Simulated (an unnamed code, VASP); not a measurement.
**Ga2SO in two plane-wave programs**

Aim: how closely do two programs agree when they are given the same cell, functional and k mesh? Of the first pair: The structure shown is the start of the unnamed-code relaxation below; VASP solves that cell, so the two are compared at the walk's first step.

Program: the unnamed code. Level of theory: plane waves, with VASP 6.6.1 beside it; RPBE. Results are calculated unless marked as measured.

### 1. Starting point

The cell holds 4 atoms: 2 Ga, 1 S and 1 O. Cell: a = 3.325 Å, b = 3.325 Å, c = 32.229 Å, α = 90.0°, β = 90.0°, γ = 60.0°. As first built, before any earlier steps moved the atoms or strained the cell (in the runner's words): the S of the upper face replaced by O in a single layer of GaS. Vacuum lies along c. The height across the vacuum is the one that the program set for its solve, not the one typed.

### 2. The unnamed code: relaxation, RPBE

The unnamed code runs on its default PAW (the set named soft_2) files.

The two programs are compared at the cell with which this relaxation starts, whose forces are those of its first step.

Contents of input.yaml:

```yaml
crystal:
  lattice:
    - [3.325040606, -2.9e-09, 0.0]
    - [1.6625203055, 2.879569632, 0.0]
    - [0.0, 0.0, 20.56739631]
  atoms:
    - { symbol: Ga, position: [0.6666666667, 0.6666666667, 0.55464821] }
    - { symbol: Ga, position: [0.6666666667, 0.6666666667, 0.44535179] }
    - { symbol: S, position: [0.3333333333, 0.3333333333, 0.39754954] }
    - { symbol: O, position: [0.0, 0.0, 0.60245046] }
  periodic: [true, true, false]
kpoints:
  mp_grid: { grid: [8, 8, 1] }
scf:
  occupations: { method: fermi_dirac, width: 0.05 }
hamiltonian:
  xc: rpbe
output:
  forces: true
  stress: true
relax:
  f_tol: 0.02
  max_steps: 50
  cell: {}
```

Launch:

```bash
dft run input.yaml --threads 1 --pin off --max-ram 4096MiB --backend cpu --events-out ev --progress --plain --runs-dir out
```

Numbers of over 12 decimals in the logs are rounded to 6 here.

The log of the run:

```text
Warning: crystal.periodic: the lattice vector that does not repeat stood 0.000° off the slab's normal, 20.567 Å along it as the deck builds it. The run solves the slab on a vector along the normal, 32.229 Å long, with every atom where it was (on the deck's vector they left 16.35 Å outside them, and the widest stretch free of ions among them is 2.25 Å). A fractional position that the run reports is one of the run's ce [...]
crystal.periodic: the lattice vector that does not repeat stood 0.000° off the slab's normal, 20.567 Å along it as the deck builds it. The run solves the slab on a vector along the normal, 32.229 Å long, with every atom where it was (on the deck's vector they left 16.35 Å outside them, and the widest stretch free of ions among them is 2.25 Å). A fractional position that the run reports is one of the run's cell, which [...]
Engine: dft, aarch64-unknown-linux-gnu
Pseudopotentials: kind: paw
Pseudopotential: Ga, paw, valence charge 13, recommended cutoff 420 eV (normal), Ga.paw
Pseudopotential: S, paw, valence charge 6, recommended cutoff 420 eV (normal), S.paw
Pseudopotential: O, paw, valence charge 6, recommended cutoff 420 eV (normal), O.paw
Functional definition: RPBE
  parameter kappa = 0.804
  parameter beta = 0.066725
  exchange = rpbe_x(kappa = kappa, mu = beta*pi^2/3)
  correlation = pbe_c(beta = beta)
Crystal: 4 atoms, lattice volume = 308.578 Å³
Basis set: ecut = 420 eV, 6095 PW (Γ), exchange–correlation on 48×48×432 points (8 copies of the dense FFT grid, shifted against one another)
Bands: 23, of which v1, the nominal top of the filled ones, is band 19 counted from 1 (18 counted from 0)
Symmetry: 6 space group operations
Space group: P3m1 (ITA 156), of the structure as read, at distance tolerance 6.8e-5 Å
k-points: 10 of 64 (time reversal used)
Non-local potential: Ga, projectors of the file, l = 0: 2, l = 1: 2, l = 2: 3, l = 3: 1
Non-local potential: S, projectors of the file, l = 0: 2, l = 1: 2, l = 2: 2
Non-local potential: O, projectors of the file, l = 0: 2, l = 1: 2, l = 2: 1
PAW form: soft (Blöchl's): semilocal exchange-correlation on the pseudo side does not see the compensation charge
PAW frozen core: Ga, regenerated for the run's functional, and the local potential with it (the file was generated under x = pbe(κ = 0.804, μ = 0.219515), c = pbe(β = 0.066725))
PAW frozen core: S, regenerated for the run's functional, and the local potential with it (the file was generated under x = pbe(κ = 0.804, μ = 0.219515), c = pbe(β = 0.066725))
[...]
SCF iter   1: F=—  HF=-9053.212406 eV  |F-HF|=—  |Δ(HF+E_count)|=         —  Δρ=3.46e-4  dr2=1.90e-5  ethr=7.97e-7  ⟨swp⟩=5.1  Hψ=2433  notcnv=0
preconditioner: auto → Resta (q_TF=auto, 1.908 Å⁻¹)  ε∞=1.8  [insulator: Δε(μ)=1.491 eV  Ē_g=14.641 eV  σ=0.050 eV  W_gap=1.00  n_scr=18 (ndim 8)  ℏωp=12.7 eV  f_vac=0.762  D(μ)=0.00/eV (n_scr^D=0)  ε∞_Penn≈1.8  vacuum switching on, ρ_ref=1.6e-2 e/Å³]
SCF iter   2: F=—  HF=-9053.220910 eV  |F-HF|=—  |Δ(HF+E_count)|=   8.50e-3  Δρ=1.76e-4  dr2=1.50e-5  ethr=5.01e-8  ⟨swp⟩=3.1  Hψ=516  notcnv=0
SCF iter   3: F=—  HF=-9053.223424 eV  |F-HF|=—  |Δ(HF+E_count)|=   2.51e-3  Δρ=9.91e-5  dr2=1.61e-5  ethr=3.95e-8  ⟨swp⟩=2.7  Hψ=462  notcnv=0
SCF iter   4: F=—  HF=-9053.224385 eV  |F-HF|=—  |Δ(HF+E_count)|=   9.61e-4  Δρ=3.00e-5  dr2=4.63e-6  ethr=3.95e-8  ⟨swp⟩=2.6  Hψ=330  notcnv=0
SCF iter   5: F=—  HF=-9053.224530 eV  |F-HF|=—  |Δ(HF+E_count)|=   1.46e-4  Δρ=9.27e-6  dr2=1.27e-7  ethr=1.22e-8  ⟨swp⟩=2.1  Hψ=302  notcnv=0
SCF iter   6: F=—  HF=-9053.224557 eV  |F-HF|=—  |Δ(HF+E_count)|=   2.62e-5  Δρ=3.00e-6  dr2=1.67e-8  ethr=3.33e-10  ⟨swp⟩=3.1  Hψ=499  notcnv=0
SCF iter   7: F=—  HF=-9053.224560 eV  |F-HF|=—  |Δ(HF+E_count)|=   3.43e-6  Δρ=7.64e-7  dr2=2.24e-9  ethr=4.38e-11  ⟨swp⟩=2.4  Hψ=441  notcnv=0
SCF iter   8: F=—  HF=-9053.224560 eV  |F-HF|=—  |Δ(HF+E_count)|=   3.46e-8  Δρ=3.52e-7  dr2=2.92e-10  ethr=5.89e-12  ⟨swp⟩=3.1  Hψ=526  notcnv=0
SCF iter   9: F=—  HF=-9053.224560 eV  |F-HF|=—  |Δ(HF+E_count)|=   3.84e-8  Δρ=1.32e-7  dr2=4.20e-11  ethr=1.00e-12  ⟨swp⟩=2.4  Hψ=438  notcnv=0
SCF iter  10: F=-9053.224560 eV  HF=-9053.224560 eV  |F-HF|=9.72e-9  |Δ(HF+E_count)|=   2.54e-8  Δρ=3.73e-8  dr2=5.01e-12  ethr=1.00e-12  ⟨swp⟩=9.0  Hψ=1483  notcnv=0
SCF 7 converged in 10 iterations: F = -9053.224560 eV  dr2 = 5.01e-12
relax step   7: F+E_penalty+E_count = -9053.22456013 eV  Δ(F+E_penalty+E_count) = -5.697e-3 eV  max|allowed force component| = 2.449e-3 eV/Å  Δτ_max = 0.0000 Å  P = +0.105 N/m  Ω = 324.883 Å³  fix = [c, alpha, beta]  reactions: c +0.000 N/m  stress off target by 1.05e-1 N/m on what of the cell is left free  SCF on the basis re-selected at this cell (its energy is not comparable with the rows above)  (10 SCF iters)
[...]
relax step   8: F+E_penalty+E_count = -9053.22447991 eV  Δ(F+E_penalty+E_count) = +8.021e-5 eV  max|allowed force component| = 6.152e-4 eV/Å  Δτ_max = 0.0016 Å  P = +0.008 N/m  Ω = 325.418 Å³  energy of the carried Pulay correction = -1.388e-4 eV  fix = [c, alpha, beta]  reactions: c +0.000 N/m  (6 SCF iters, dr2 threshold 1.37e-8 eV, accepted)
[...]
relax step   9: F+E_penalty+E_count = -9053.22465792 eV  Δ(F+E_penalty+E_count) = -1.780e-4 eV  max|allowed force component| = 5.929e-4 eV/Å  Δτ_max = 0.0000 Å  P = +0.009 N/m  Ω = 325.418 Å³  fix = [c, alpha, beta]  reactions: c +0.000 N/m  stress off target by 8.70e-3 N/m on what of the cell is left free  SCF on the basis re-selected at this cell (its energy is not comparable with the rows above)  (8 SCF iters)
basis re-selected at this cell: Δ(F+E_penalty+E_count) = -1.780e-4 eV, ΔP = +0.001 N/m vs the last step (what re-selecting the basis moved, of the pressure what is left beyond the Pulay correction that the steps carried, after the strain that the cell walked since its last selection, with what the two solves' SCF thresholds leave and, on support functions, any second-order correction that the steps lacked; it is no m [...]
SCF converged after 8 iterations
Free energy (F): -9053.224658 eV
Harris-Foulkes:  -9053.224658 eV  (|F-HF|=1.30e-9)
Internal energy: -9053.224658 eV  (E = F + TS)
E sigma→0 (E₀):  -9053.224658 eV
Entropy (-TS):   -0.000000 eV (-0.000 meV/atom)
Fermi energy:    -5.330836 eV
--- Per-component energies (eV) ---
  E_band       = -610.470071
  E_kinetic    = 509.203531
  E_local      = -84118.998029  (includes V_loc(G=0)·N_el)
  E_nonlocal   = 927.965299
  E_hartree    = 41616.016272
  E_xc         = -307.517499
  E_vxc        = -294.256881  (∫ρ·V_xc dr)
  E_paw        = -4755.265650  (= ΣΔE_a)
  E_vpaw       = -866.418632  (= ΣTr[D̂ρ^β])
  E_aug_tail   = 0.002114  (compensation charges beyond the density's cutoff)
  E_ewald      = 37075.674914
  E_core_change = -0.305609  (= ΣΔE_core)
  E_smearing   = -0.000000  (= −TS)
  E_closure    = -0.000000  (closes the sum)
  Σ components = -9053.224658   (vs F -9053.224658, Δ=0.00e0)
--- Forces (eV/Å), atoms counted from 1 ---
  atom   1  Ga     0.00000000     0.00000000    -0.00059326
  atom   2  Ga    -0.00000000    -0.00000000     0.00051724
  atom   3  S     -0.00000000     0.00000000     0.00027833
  atom   4  O      0.00000000     0.00000000    -0.00020362
  max |Σ_I F_I| component: 1.30e-6 eV/Å
--- 2D stress c σ (N/m, compression-positive) ---
        0.008698       0.000000      -0.000000
        0.000000       0.008698      -0.000000
       -0.000000      -0.000000       0.000000
  P = ½ c Tr σ = 0.0087 N/m
--- Relaxed structure (7 steps of the walk, 7 accepted, 2 SCFs on fresh bases) ---
  F+E_penalty+E_count = -9053.22465792 eV   max|allowed force component| = 5.929e-4 eV/Å   (the final SCF, on the basis selected at the relaxed cell)
  cell:  # Å, volume = 325.4181 Å³
    - [3.414563, -2.9712760379714324e-9, 0]
    - [1.707282, 2.957098, 0]
    - [0, 0, 32.228557]
  atoms:
    - { symbol: Ga, position: [0.666667, 0.666667, 0.362883] }
    - { symbol: Ga, position: [0.666667, 0.666667, 0.285071] }
    - { symbol: S, position: [0.333333, 0.333333, 0.247917] }
    - { symbol: O, position: [-9.33464453714557e-18, 0, 0.380475] }
```

Run time: 48 s. Hardware: 1 thread of Arm Neoverse V2, shared host; peak memory 0.46 GiB.

### 3. VASP: single point, RPBE, start cell, pair 1

The same cell, functional, mesh and smearing now go to VASP, with its own data sets.

Lines of VASP's logs that name or quote its potential files are left out.

Contents of INCAR:

```
SYSTEM = Ga2SO
PREC = Accurate
ENCUT = 520
EDIFF = 1E-06
NELM = 120
ISMEAR = -1
SIGMA = 0.05
LREAL = .FALSE.
ALGO = Normal
GGA = RP
NBANDS = 25
LORBIT = 11
LWAVE = .FALSE.
LCHARG = .FALSE.
ISIF = 2
LDIPOL = .TRUE.
IDIPOL = 3
DIPOL = 0.5 0.5 0.319
LVHAR = .TRUE.
LASPH = .TRUE.
GGA_COMPAT = .FALSE.
EFERMI = MIDGAP
NELMDL = -8
```

Contents of POSCAR:

```
Ga2SO
1.0
    3.3250410000      0.0000000000      0.0000000000
    1.6625200000      2.8795700000      0.0000000000
    0.0000000000      0.0000000000     32.2285570000
Ga S O
2 1 1
Direct
    0.6666668248      0.6666665509      0.3539615503
    0.6666668248      0.6666665509      0.2842115147
    0.3333331752      0.3333334491      0.2537054017
    0.0000000000      0.0000000000      0.3844676322
```

Contents of KPOINTS:

```
Automatic mesh
0
Gamma
8 8 1
0 0 0
```

PAW data sets: Ga_d, S and O (PBE family, release 64).

Launch:

```bash
mpirun -np 1 vasp_std
```

The log of the run:

```text
[banner, memory and clock lines left out]
running    1 mpi-ranks, on    1 nodes
 distrk:  each k-point on    1 cores,    1 groups
 distr:  one band on    1 cores,    1 groups

 POSCAR found type information on POSCAR GaS O
 POSCAR found :  3 types and       4 ions
|                                                                             |
|               ----> ADVICE to this user running VASP <----                  |
|                                                                             |
|     You enforced a specific xc type in the INCAR file but a different       |
|     [... a line on the potential file left out ...]
|     I HOPE YOU KNOW WHAT YOU ARE DOING!                                     |
|                                                                             |

 LDA part: xc-table for (Slater+PW92), standard interpolation
 POSCAR, INCAR and KPOINTS ok, starting setup
 FFT: planning ... GRIDC
 FFT: planning ... GRID_SOFT
 FFT: planning ... GRID
 WAVECAR not read
 entering main loop
       N       E                     dE             d eps       ncg     rms          rms(c)
DAV:   1     0.287517314764E+03    0.28752E+03   -0.17147E+04   564   0.140E+03
DAV:   2     0.288400904947E+02   -0.25868E+03   -0.25179E+03   661   0.306E+02
DAV:   3    -0.163347595021E+02   -0.45175E+02   -0.44601E+02   645   0.127E+02
DAV:   4    -0.182104771195E+02   -0.18757E+01   -0.18693E+01   782   0.304E+01
DAV:   5    -0.182435934304E+02   -0.33116E-01   -0.33101E-01   696   0.338E+00
DAV:   6    -0.182445491587E+02   -0.95573E-03   -0.95540E-03   768   0.645E-01
DAV:   7    -0.182445675742E+02   -0.18415E-04   -0.18411E-04   688   0.878E-02
DAV:   8    -0.182445683878E+02   -0.81360E-06   -0.81223E-06   768   0.184E-02    0.124E+01
DAV:   9    -0.163962135963E+02    0.18484E+01   -0.14017E+01   824   0.353E+01    0.813E+00
DAV:  10    -0.160983200591E+02    0.29789E+00   -0.56702E+00   803   0.151E+01    0.492E+00
DAV:  11    -0.160646102185E+02    0.33710E-01   -0.10879E+00   710   0.104E+01    0.794E-01
DAV:  12    -0.160597827360E+02    0.48275E-02   -0.14046E-01   638   0.396E+00    0.589E-01
DAV:  13    -0.160597076315E+02    0.75104E-04   -0.19146E-02   672   0.961E-01    0.358E-01
DAV:  14    -0.160581628362E+02    0.15448E-02   -0.74690E-03   696   0.101E+00    0.161E-01
[...]
DAV:  19    -0.160587799795E+02   -0.86730E-04   -0.12200E-05   624   0.439E-02    0.454E-03
DAV:  20    -0.160588838865E+02   -0.10391E-03   -0.13173E-05   592   0.188E-02    0.436E-03
DAV:  21    -0.160589217570E+02   -0.37870E-04   -0.45819E-06   525   0.154E-02    0.344E-03
DAV:  22    -0.160589301270E+02   -0.83700E-05   -0.65249E-07   477   0.945E-03    0.160E-03
DAV:  23    -0.160589401299E+02   -0.10003E-04   -0.43364E-07   437   0.414E-03    0.529E-04
DAV:  24    -0.160589456621E+02   -0.55322E-05   -0.16475E-07   445   0.254E-03    0.721E-04
DAV:  25    -0.160589499855E+02   -0.43234E-05   -0.23413E-07   421   0.210E-03    0.229E-04
DAV:  26    -0.160589508760E+02   -0.89047E-06   -0.31553E-08   445   0.184E-03
   1 F= -.16058951E+02 E0= -.16058951E+02  d E =-.147133E-10
```

(Part 1 of 2 ends here.)

[Lines on the potential files, build, host, timing and source positions are cut from VASP's logs without a mark.]

[Logs are printed without paths, hosts, clocks, repeated set-up lines and the standing remarks that a program may print on its own settings, such as how far it seeks lower states.]

[Hosts, paths, dates, database ids (printed as entryN), source tags and the programs' standing remarks are cut or masked in the printed files.]

[VASP runs that did not converge can be left out without a line of their own.]
